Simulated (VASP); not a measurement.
# Al14SiO24 (a cell with a defect) in VASP: settings compared

Al14SiO24 (a cell with a defect) is run at these levels: PBE, PBE0; tasks: single point.

Everything below comes from runs of VASP 6.6.1. Logs are shortened: lines on timing, memory, paths and dates and some standing lists are left out, and cuts for length are marked.

## 1. The cell of the first run

The cell holds a defect, 39 atoms: a = 5.181 Å, b = 10.361 Å, c = 10.361 Å, α = 55.29°, β = 55.29°, γ = 55.29°.

## 2. Single point, PBE

INCAR

```
PREC = Accurate
ENCUT = 520
EDIFF = 1E-6
ISMEAR = -1
SIGMA = 0.01
LREAL = Auto
LASPH = True
NELM = 120
ALGO = Normal
ISIF = 2
LWAVE = False
LCHARG = False
GGA = PE
NBANDS = 120
NELECT = 192.0
GGA_COMPAT = False
```

KPOINTS

```
regular mesh
0
Gamma
  1 1 1
```

POSCAR

```
Al14SiO24
1.0
    2.4039417600      1.3879164200      4.3742070900
   -4.8078835200      2.7758328500      8.7484141900
    0.0000000000     -5.5516656900      8.7484141900
Si Al O
1 14 24
Direct
    0.7507075075      0.3659772787      0.3842742247
    0.1444801244      0.0734303988      0.0766690349
    0.3559373830      0.1668388461      0.1750177591
    0.6386429032      0.3317707965      0.8175069431
    0.8415146420      0.4269109642      0.9332286483
    0.1717364102      0.0787530161      0.5700759321
    0.3277625367      0.1813787804      0.6717540990
    0.6589871404      0.8178259081      0.3243698729
    0.8616884416      0.9337106047      0.4193905462
    0.1510037124      0.5794990911      0.0780137295
    0.3499356724      0.6729959165      0.1720580258
    0.6485566990      0.8279109750      0.8224583806
    0.8510455543      0.9287044765      0.9236086571
    0.1446914853      0.5762362778      0.5842701018
    0.3561218797      0.6743637288      0.6779774946
    0.4521593018      0.0210931957      0.3782308990
    0.9775790485      0.1175760802      0.2686279474
    0.0767093217      0.3694306932      0.2171571648
    0.7449414024      0.2154421466      0.0377871802
    0.2493446627      0.2700396218      0.4808451290
    0.5501444117      0.4916531599      0.1094025628
    0.4409113869      0.0266051153      0.8774844846
    0.9328223603      0.1284071513      0.7812158552
    0.0481036092      0.3730704514      0.7300239657
    0.7493342038      0.1995532506      0.5519323181
    0.2493605766      0.2843033318      0.9651224453
    0.5221156232      0.4828450067      0.6340170814
    0.4250906855      0.5334759547      0.3815540309
    0.9510333637      0.6418453786      0.2595542290
    0.0655513935      0.8694546602      0.2254920834
    0.7502363903      0.7173972860      0.0338880921
    0.2509615895      0.7860702177      0.4667379825
    0.5705920061      0.9735104713      0.1179298965
    0.4346882489      0.5257201477      0.8819989328
    0.9292816792      0.6334579494      0.7777103175
    0.0593923707      0.8739899340      0.7242308598
    0.7553358124      0.7135138129      0.5358289248
    0.2501269095      0.7955817788      0.9554651842
    0.5672305114      0.9702970329      0.6226142048
```

Potentials or basis: VASP PAW PBE potentials, release 64 (Si, Al, O).

The run is started by

```console
> cat potpaw_PBE.64/Si/POTCAR potpaw_PBE.64/Al/POTCAR potpaw_PBE.64/O/POTCAR > POTCAR
> mpirun -np 1 vasp_gam > vasp.out
```

OUTCAR:

```text
PREC = Accurate
   ENCUT = 520
   EDIFF = 1E-6
   ISMEAR = -1
   LREAL = Auto
   LASPH = True
   NELM = 120
   ISIF = 2
   GGA = PE
   NELECT = 192.0

 ion  position               nearest neighbor table
   1  0.751  0.366  0.384-  18 1.59  28 1.59  25 1.61   7 2.86   6 2.86   3 2.96  14 2.97  11 3.00
                            10 3.00
   2  0.144  0.073  0.077-  19 1.85  22 1.88  17 1.88  30 1.89  33 2.02  26 2.04   3 2.60   9 2.74
                             5 2.83  13 2.83   3 3.25  11 3.29   7 3.33
   3  0.356  0.167  0.175-  19 1.85  17 1.86  18 1.89  33 1.91  16 1.92  26 2.03   2 2.60   8 2.80
                             4 2.87   1 2.96   2 3.25   6 3.28
   4  0.639  0.332  0.818-  27 1.81  26 1.85  23 1.87  24 1.98  34 1.98  19 2.12   5 2.73  15 2.74
                             7 2.77   3 2.87   5 3.25  13 3.28
   5  0.842  0.427  0.933-  21 1.78  26 1.85  35 1.93  34 1.99  24 2.00  19 2.04   4 2.73  10 2.77
                            14 2.80   2 2.83   4 3.25  12 3.28
   6  0.172  0.079  0.570-  20 1.83  25 1.86  16 1.87  39 1.93  36 1.97  23 2.01   7 2.47   9 2.77
                            13 2.85   1 2.86   3 3.28  15 3.32
   7  0.328  0.181  0.672-  20 1.83  25 1.86  24 1.87  23 1.92  22 1.98  39 2.01   6 2.47   4 2.77
                            12 2.85   1 2.86  14 3.29   2 3.33
   8  0.659  0.818  0.324-  29 1.78  32 1.86  33 1.93  30 1.99  16 2.00  37 2.04   9 2.73  11 2.78
                             3 2.80  15 2.83   9 3.25  13 3.27
   9  0.862  0.934  0.419-  17 1.81  32 1.85  39 1.87  30 1.98  16 1.98  37 2.12   8 2.73   2 2.74
                             6 2.77  14 2.87   8 3.25  12 3.28
  10  0.151  0.579  0.078-  29 1.85  21 1.87  31 1.88  34 1.88  18 1.93  38 2.05  11 2.51   5 2.77
                            13 2.81   1 3.00  15 3.29  11 3.32
  11  0.350  0.673  0.172-  21 1.85  29 1.87  31 1.88  30 1.89  28 1.92  38 2.06  10 2.51   8 2.78
                            12 2.81   1 3.00   2 3.29  10 3.32
  12  0.649  0.828  0.822-  38 1.82  35 1.83  39 1.86  22 1.96  36 1.98  31 2.04  13 2.65  11 2.81
                            15 2.83   7 2.85  13 3.27   5 3.28   9 3.28
  13  0.851  0.929  0.924-  38 1.82  33 1.83  23 1.86  36 1.96  22 1.98  31 2.04  12 2.65  10 2.81
                             2 2.83   6 2.85  12 3.27   8 3.27   4 3.28
  14  0.145  0.576  0.584-  37 1.85  27 1.86  28 1.89  35 1.91  24 1.92  32 2.02  15 2.60   5 2.80
                             9 2.87   1 2.97  15 3.25   7 3.29
  15  0.356  0.674  0.678-  37 1.85  27 1.88  36 1.88  34 1.89  35 2.03  32 2.04  14 2.60   4 2.74
                             8 2.83  12 2.83  14 3.25  10 3.29   6 3.32
  16  0.452  0.021  0.378-   6 1.87   3 1.92   9 1.98   8 2.00
  17  0.978  0.118  0.269-   9 1.81   3 1.86   2 1.88
  18  0.077  0.369  0.217-   1 1.59   3 1.89  10 1.93
  19  0.745  0.215  0.038-   3 1.85   2 1.85   5 2.04   4 2.12
  20  0.249  0.270  0.481-   6 1.83   7 1.83
  21  0.550  0.492  0.109-   5 1.78  11 1.85  10 1.87
  22  0.441  0.027  0.877-   2 1.88  12 1.96   7 1.98  13 1.98
  23  0.933  0.128  0.781-  13 1.86   4 1.87   7 1.92   6 2.01
  24  0.048  0.373  0.730-   7 1.87  14 1.92   4 1.98   5 2.00
  25  0.749  0.200  0.552-   1 1.61   7 1.86   6 1.86
  26  0.249  0.284  0.965-   4 1.85   5 1.85   3 2.03   2 2.04
  27  0.522  0.483  0.634-   4 1.81  14 1.86  15 1.88
  28  0.425  0.533  0.382-   1 1.59  14 1.89  11 1.92
  29  0.951  0.642  0.260-   8 1.78  10 1.85  11 1.87
  30  0.066  0.869  0.225-  11 1.89   2 1.89   9 1.98   8 1.99
  31  0.750  0.717  0.034-  11 1.88  10 1.88  13 2.04  12 2.04
  32  0.251  0.786  0.467-   9 1.85   8 1.86  14 2.02  15 2.04
  33  0.571  0.974  0.118-  13 1.83   3 1.91   8 1.93   2 2.02
  34  0.435  0.526  0.882-  10 1.88  15 1.89   4 1.98   5 1.99
  35  0.929  0.633  0.778-  12 1.83  14 1.91   5 1.93  15 2.03
  36  0.059  0.874  0.724-  15 1.88  13 1.96   6 1.97  12 1.98
  37  0.755  0.714  0.536-  14 1.85  15 1.85   8 2.04   9 2.12
  38  0.250  0.796  0.955-  12 1.82  13 1.82  10 2.05  11 2.06
  39  0.567  0.970  0.623-  12 1.86   9 1.87   6 1.93   7 2.01

  LATTYP: Found a base centered monoclinic cell.
 ALAT       =    14.1357249055
 B/A-ratio  =     0.6802457681
 C/A-ratio  =     0.3664920511
 COS(beta)  =    -0.1016821385

  Lattice vectors:

 A1 = (   7.2118252800,  -1.3879164300,  -4.3742071000)
 A2 = (   2.4039417600,   6.9395821100,  -4.3742071000)
 A3 = (   2.4039417600,   1.3879164200,   4.3742070900)

Analysis of symmetry for initial positions (statically):
=====================================================================
 Subroutine PRICEL returns:
 Original cell was already a primitive cell.

 Routine SETGRP: Setting up the symmetry group for a
 base centered monoclinic supercell.

 Subroutine GETGRP returns: Found  1 space group operations
 (whereof  1 operations were pure point group operations)
 out of a pool of  4 trial point group operations.

[... 50 lines left out ...]
   NGXF,Y,Z  is equivalent  to a cutoff of  25.67, 25.67, 25.67 a.u.
 SYSTEM =  unknown system
   PREC   = accura    normal or accurate (medium, high low for compatibility)
   ISTART =      0    job   : 0-new  1-cont  2-samecut
   ICHARG =      2    charge: 1-file 2-atom 10-const
   ISPIN  =      1    spin polarized calculation?
   LNONCOLLINEAR =      F non collinear calculations
   LSORBIT =      F    spin-orbit coupling
   LASPH  =      T    aspherical Exc in radial PAW
   ENCUT  =  520.0 eV  38.22 Ry    6.18 a.u.   9.63 19.27 19.27*2*pi/ulx,y,z
   NELM   =    120;   NELMIN=  2; NELMDL= -5     # of ELM steps
   EDIFF  = 0.1E-05   stopping-criterion for ELM
   LREAL  =      T    real-space projection
   EDIFFG = 0.1E-04   stopping-criterion for IOM
   NSW    =      0    number of steps for IOM
   IBRION =     -1    ionic relax: 0-MD 1-quasi-New 2-CG
   NFREE  =      0    steps in history (QN), initial steepest desc. (CG)
   ISIF   =      2    stress and relaxation
   ISYM   =      2    0-nonsym 1-usesym 2-fastsym
   POTIM  = 0.5000    time-step for ionic-motion
   TEBEG  =    0.0;   TEEND  =   0.0 temperature during run
   PSTRESS=    0.0 pullay stress
   NELECT =     192.0000    total number of electrons
   NUPDOWN=      -1.0000    fix difference up-down
   EMIN   =  10.00;   EMAX   =-10.00  energy-range for DOS
   EFERMI =   0.00;   METHOD = LEGACY
   ISMEAR =    -1;   SIGMA  =   0.01  broadening in eV -4-tet -1-fermi 0-gaus
   EFERMI_NEDOS =   21; number of points for ismear=-14 and -15
   IALGO  =     38    algorithm
   IMIX   =      4    mixing-type and parameters
     AMIX     =   0.40;   BMIX     =  1.00
     AMIX_MAG =   1.60;   BMIX_MAG =  1.00
  volume/ion in A,a.u.               =       8.98        60.61
  Fermi-wavevector in a.u.,A,eV,Ry     =   1.339808  2.531870 24.423628  1.795086
  Thomas-Fermi vector in A             =   2.468171
   LORBIT       =      0    0 simple, 1 ext, 2 COOP (PROOUT), +10 PAW based schemes
   GGA     = PE    functional components
   LHFCALC =     F    Hartree Fock is set to
   AEXX    =    0.0000 exact exchange contribution
   IVDW    =     0    specifies the selected vdW correction
   LEPSILON=     F    determine dielectric tensor
   LRPA    =     F    only Hartree local field effects (RPA)
 non-spin polarized calculation
  energy-cutoff  :      520.00
  volume of cell :      350.27
 maximum number of plane-waves:      4692
 NGX is ok and might be reduce to    40
   NGX = 19   NGY = 39   NGZ = 39

 number of electron     192.0000003 magnetization

 Free energy of the ion-electron system (eV)
  ---------------------------------------------------
  ext. energy  EPLUGINS =         0.00000000
  ---------------------------------------------------
  free energy    TOTEN  =      -269.75364441 eV

  energy without entropy =     -269.75364441  energy(sigma->0) =     -269.75364441

 E-fermi :   7.2397     XC(G=0): -11.4132

 val. band max:        6.9212305670   @ k =   0.0000   0.0000   0.0000
 cond. band min:      10.4497974971   @ k =   0.0000   0.0000   0.0000
 fundamental gap:      3.5285669301
 Fermi energy:         7.2396887000

 k-point     1 :       0.0000    0.0000    0.0000
  band No.  band energies     occupation
      1     -14.4400      2.00000
      2     -13.5520      2.00000
      3     -13.4388      2.00000
      4     -13.3621      2.00000
      5     -12.6673      2.00000
      6     -12.5862      2.00000
[... 100 lines left out ...]
    107      14.8885      0.00000
    108      14.9941      0.00000
 [bands above 108 left out]

------------------------ aborting loop because EDIFF is reached ----------------------------------------

  FORCE on cell =-STRESS in cart. coord.  units (eV):
  Direction    XX          YY          ZZ          XY          YZ          ZX
  --------------------------------------------------------------------------------------
  -------------------------------------------------------------------------------------
  Total       31.7876408     37.0580397     29.3998250     -4.4227606     -0.9342805     -1.6639369
  in kB      145.4022212    169.5099460    134.4799344    -20.2304793     -4.2735622     -7.6111378
  external PRESSURE =     149.7973672 kB  Pullay stress =       0.0000000 kB

 VOLUME and BASIS-vectors are now :
 -----------------------------------------------------------------------------
  energy-cutoff  :      520.00
  volume of cell :      350.27
      direct lattice vectors                 reciprocal lattice vectors
     2.403941760  1.387916420  4.374207090     0.207991728  0.120084080  0.076204287
    -4.807883520  2.775832850  8.748414190    -0.103995864  0.060042040  0.038102144
     0.000000000 -5.551665690  8.748414190    -0.000000000 -0.120084080  0.038102144

 POSITION                                       TOTAL-FORCE (eV/Angst)
 -----------------------------------------------------------------------------------
      0.04508     -0.07555      9.84726        -0.033360     -0.006773     -0.017011
     -0.00572     -0.02128      1.94512        -0.020484      0.003905     -0.015042
      0.05351     -0.01451      4.54765        -0.008636      0.013188      0.023124
     -0.05986     -2.73120     12.84791         0.019052     -0.022428      0.000707
     -0.02959     -2.82799     15.58002         0.015600     -0.004129      0.011747
      0.03421     -2.70791      6.42744        -0.006586     -0.026245     -0.030428
[... 31 lines left out ...]
     -3.22377     -2.74887     16.41299        -0.003214     -0.001843      0.001981
     -3.30149      0.02410     16.41663         0.020111     -0.011957     -0.000124
 -----------------------------------------------------------------------------------
    total drift:                                0.000231     -0.007960      0.024728

  FREE ENERGIE OF THE ION-ELECTRON SYSTEM (eV)
  ---------------------------------------------------
  free  energy   TOTEN  =      -269.7536444146 eV

  energy  without entropy=     -269.7536444146  energy(sigma->0) =     -269.75364441
```

Run time: 1.8 min. Hardware: 1 thread of AMD EPYC 7R13 (Zen 3), shared host; peak memory 0.49 GiB.

Results:

```
Free energy   : -269.7536 eV
Largest force : 0.096 eV/Å
```

Forces on the atoms (eV/Å):
```
Si  -0.033 -0.007 -0.017
Al  -0.020  0.004 -0.015
Al  -0.009  0.013  0.023
Al   0.019 -0.022  0.001
Al   0.016 -0.004  0.012
Al  -0.007 -0.026 -0.030
Al   0.025 -0.035  0.054
Al  -0.018 -0.015 -0.002
Al  -0.010 -0.027  0.003
Al   0.015 -0.034 -0.028
Al   0.005 -0.011  0.024
Al   0.009  0.003 -0.011
Al   0.009  0.012  0.006
Al   0.016  0.025 -0.023
Al  -0.023  0.012  0.006
O    0.008  0.004 -0.026
O    0.005  0.010  0.019
O    0.033  0.090  0.006
O    0.017  0.013 -0.005
O   -0.035  0.060  0.022
O    0.007  0.002  0.007
O   -0.025  0.015 -0.005
O   -0.012 -0.007 -0.003
O    0.011  0.006 -0.007
O    0.059 -0.068 -0.001
O   -0.004  0.006 -0.004
O   -0.001  0.005 -0.015
O   -0.095 -0.008  0.014
O   -0.006 -0.007 -0.022
O    0.010  0.005 -0.010
O    0.002 -0.003  0.004
O    0.011  0.007  0.008
O   -0.002 -0.009  0.005
O   -0.006  0.011  0.003
O    0.007 -0.001  0.008
O    0.013 -0.004 -0.004
O   -0.006 -0.001  0.002
O   -0.003 -0.002  0.002
O    0.020 -0.012  0.000
```

Levels at points of the mesh, in eV from the Fermi level:
```csv
k point,band 94,band 95,band 96,band 97,band 98,band 99
"(0.00, 0.00, 0.00)",-1.40,-0.99,-0.32,3.21,4.49,5.11
```

Caveat: the k points lie up to 1.22 Å⁻¹ apart, too coarse for converged energies, forces and pressures; the cell carries a net charge on a neutralising background, which shifts energy and pressure; the cell is charged against a uniform background, so pressure and absolute levels hang on convention.

## 3. Single point, PBE0

POSCAR

```
Al14SiO24
1.0
    2.4039417600      1.3879164200      4.3742070900
   -4.8078835200      2.7758328500      8.7484141900
    0.0000000000     -5.5516656900      8.7484141900
Si Al O
1 14 24
Direct
    0.7507075400      0.3659772300      0.3842742900
    0.1444802000      0.0734303400      0.0766690600
    0.3559374500      0.1668388300      0.1750177400
    0.6386428400      0.3317708500      0.8175069600
    0.8415145700      0.4269109500      0.9332286600
    0.1717363400      0.0787530600      0.5700759700
    0.3277625800      0.1813788200      0.6717540800
    0.6589872000      0.8178258900      0.3243698200
    0.8616883800      0.9337106700      0.4193905300
    0.1510037600      0.5794990800      0.0780137200
    0.3499356100      0.6729959700      0.1720579800
    0.6485567200      0.8279109500      0.8224584400
    0.8510455600      0.9287044700      0.9236086500
    0.1446914700      0.5762363000      0.5842700400
    0.3561219000      0.6743637900      0.6779774500
    0.4521594400      0.0210932200      0.3782308600
    0.9775790300      0.1175760200      0.2686279900
    0.0767093100      0.3694306900      0.2171571500
    0.7449413600      0.2154421400      0.0377871900
    0.2493445800      0.2700396500      0.4808451700
    0.5501445400      0.4916531500      0.1094025300
    0.4409114900      0.0266051200      0.8774844300
    0.9328223400      0.1284071300      0.7812158500
    0.0481036000      0.3730704600      0.7300240100
    0.7493341700      0.1995532000      0.5519323300
    0.2493606100      0.2843033000      0.9651224200
    0.5221155100      0.4828450300      0.6340171100
    0.4250906400      0.5334759900      0.3815540400
    0.9510333800      0.6418453400      0.2595542300
    0.0655514900      0.8694546700      0.2254920600
    0.7502363900      0.7173972500      0.0338881000
    0.2509615800      0.7860702200      0.4667379900
    0.5705920300      0.9735104400      0.1179299700
    0.4346883000      0.5257201700      0.8819988900
    0.9292816600      0.6334580000      0.7777102700
    0.0593923000      0.8739899300      0.7242308800
    0.7553356600      0.7135138200      0.5358289600
    0.2501268500      0.7955818400      0.9554652000
    0.5672305400      0.9702970900      0.6226141700
```

INCAR.step1

```
PREC     = Accurate       # precision mode
ENCUT    = 520            # plane-wave cutoff, eV
EDIFF    = 1E-5           # SCF threshold, eV
ISMEAR   = -1             # smearing method
SIGMA    = 0.01           # smearing width, eV
LREAL    = Auto         
LASPH    = True           # aspherical terms in the spheres
NELM     = 120            # most SCF steps
ALGO     = Normal         # electronic algorithm
ISIF     = 2              # what is computed and relaxed
LWAVE    = True           # write WAVECAR
LCHARG   = False          # write CHGCAR
NBANDS   = 120            # bands
GGA      = PE             # functional
NELECT   = 192.0        
GGA_COMPAT= False
```

INCAR.step2

```
PREC     = Accurate       # precision mode
ENCUT    = 520            # plane-wave cutoff, eV
EDIFF    = 1E-6           # SCF threshold, eV
ISMEAR   = -1             # smearing method
SIGMA    = 0.01           # smearing width, eV
LREAL    = Auto         
LASPH    = True           # aspherical terms in the spheres
NELM     = 120            # most SCF steps
ALGO     = Normal         # electronic algorithm
ISIF     = 2              # what is computed and relaxed
LWAVE    = False          # write WAVECAR
LCHARG   = False          # write CHGCAR
GGA      = PE             # functional
LHFCALC  = True           # exact exchange
AEXX     = 0.25           # exact-exchange fraction
PRECFOCK = Fast         
NBANDS   = 120            # bands
ISTART   = 1            
NELECT   = 192.0        
GGA_COMPAT= False
```

KPOINTS

```
Automatic mesh
0
Gamma
  1 1 1
```

Potentials or basis: VASP PAW PBE potentials, release 64 (Si, Al, O).

The run is started by

```console
> cat potpaw_PBE.64/Si/POTCAR potpaw_PBE.64/Al/POTCAR potpaw_PBE.64/O/POTCAR > POTCAR
> cp INCAR.step1 INCAR
> mpirun -np 1 vasp_gam > vasp.out
> cp INCAR.step2 INCAR
> mpirun -np 1 vasp_gam > vasp.out
```

Wall time 6.9 min (1 thread of AMD EPYC 7R13 (Zen 3), shared host); peak memory 0.59 GiB.

The run converged. Its results:

* Free energy: -351.4198 eV
* Largest force: 0.486 eV/Å

Forces in eV/Å, atoms in the order of the input:
```
Si  -0.060  0.032 -0.007
Al  -0.046 -0.041  0.019
Al   0.034  0.022 -0.035
Al  -0.024 -0.006 -0.012
Al  -0.016 -0.029  0.016
Al  -0.002  0.011  0.085
Al  -0.008 -0.020 -0.062
Al   0.019 -0.001 -0.006
Al  -0.003  0.019  0.014
Al   0.030 -0.020  0.062
Al  -0.013 -0.019 -0.066
Al  -0.014  0.014 -0.029
Al   0.011  0.038  0.024
Al  -0.013 -0.009  0.037
Al   0.029  0.011 -0.028
O    0.051  0.015 -0.012
O    0.273  0.081 -0.076
O   -0.219 -0.396 -0.011
O    0.025  0.030 -0.006
O    0.177 -0.308  0.023
O   -0.187  0.176 -0.103
O    0.040 -0.010  0.010
O    0.040  0.033  0.025
O   -0.021 -0.026 -0.023
O   -0.225  0.431 -0.006
O    0.014 -0.014 -0.002
O   -0.199 -0.193  0.082
O    0.449 -0.028  0.022
O   -0.060  0.249  0.088
O   -0.037 -0.007 -0.015
O   -0.025  0.042  0.004
O    0.018 -0.018  0.005
O   -0.062 -0.009  0.003
O    0.028  0.048  0.008
O    0.038  0.051  0.011
O    0.001 -0.070 -0.017
O   -0.024  0.001  0.002
O    0.020 -0.042  0.002
O   -0.041 -0.039 -0.027
```

Levels at points of the mesh, in eV from the Fermi level:
```tsv
k point	band 92	band 93	band 94	band 95	band 96	band 97	band 98	band 99	band 100	band 101
(0.00, 0.00, 0.00)	-1.60	-1.51	-1.46	-0.98	-0.32	5.89	7.14	7.88	9.55	9.58
```

Caveat: the k points lie up to 1.22 Å⁻¹ apart, too coarse for converged energies, forces and pressures; the cell carries a net charge on a neutralising background, which shifts energy and pressure; the cell is charged against a uniform background, so pressure and absolute levels hang on convention; the PAW data sets were made with another functional, which shifts forces and pressure a little.
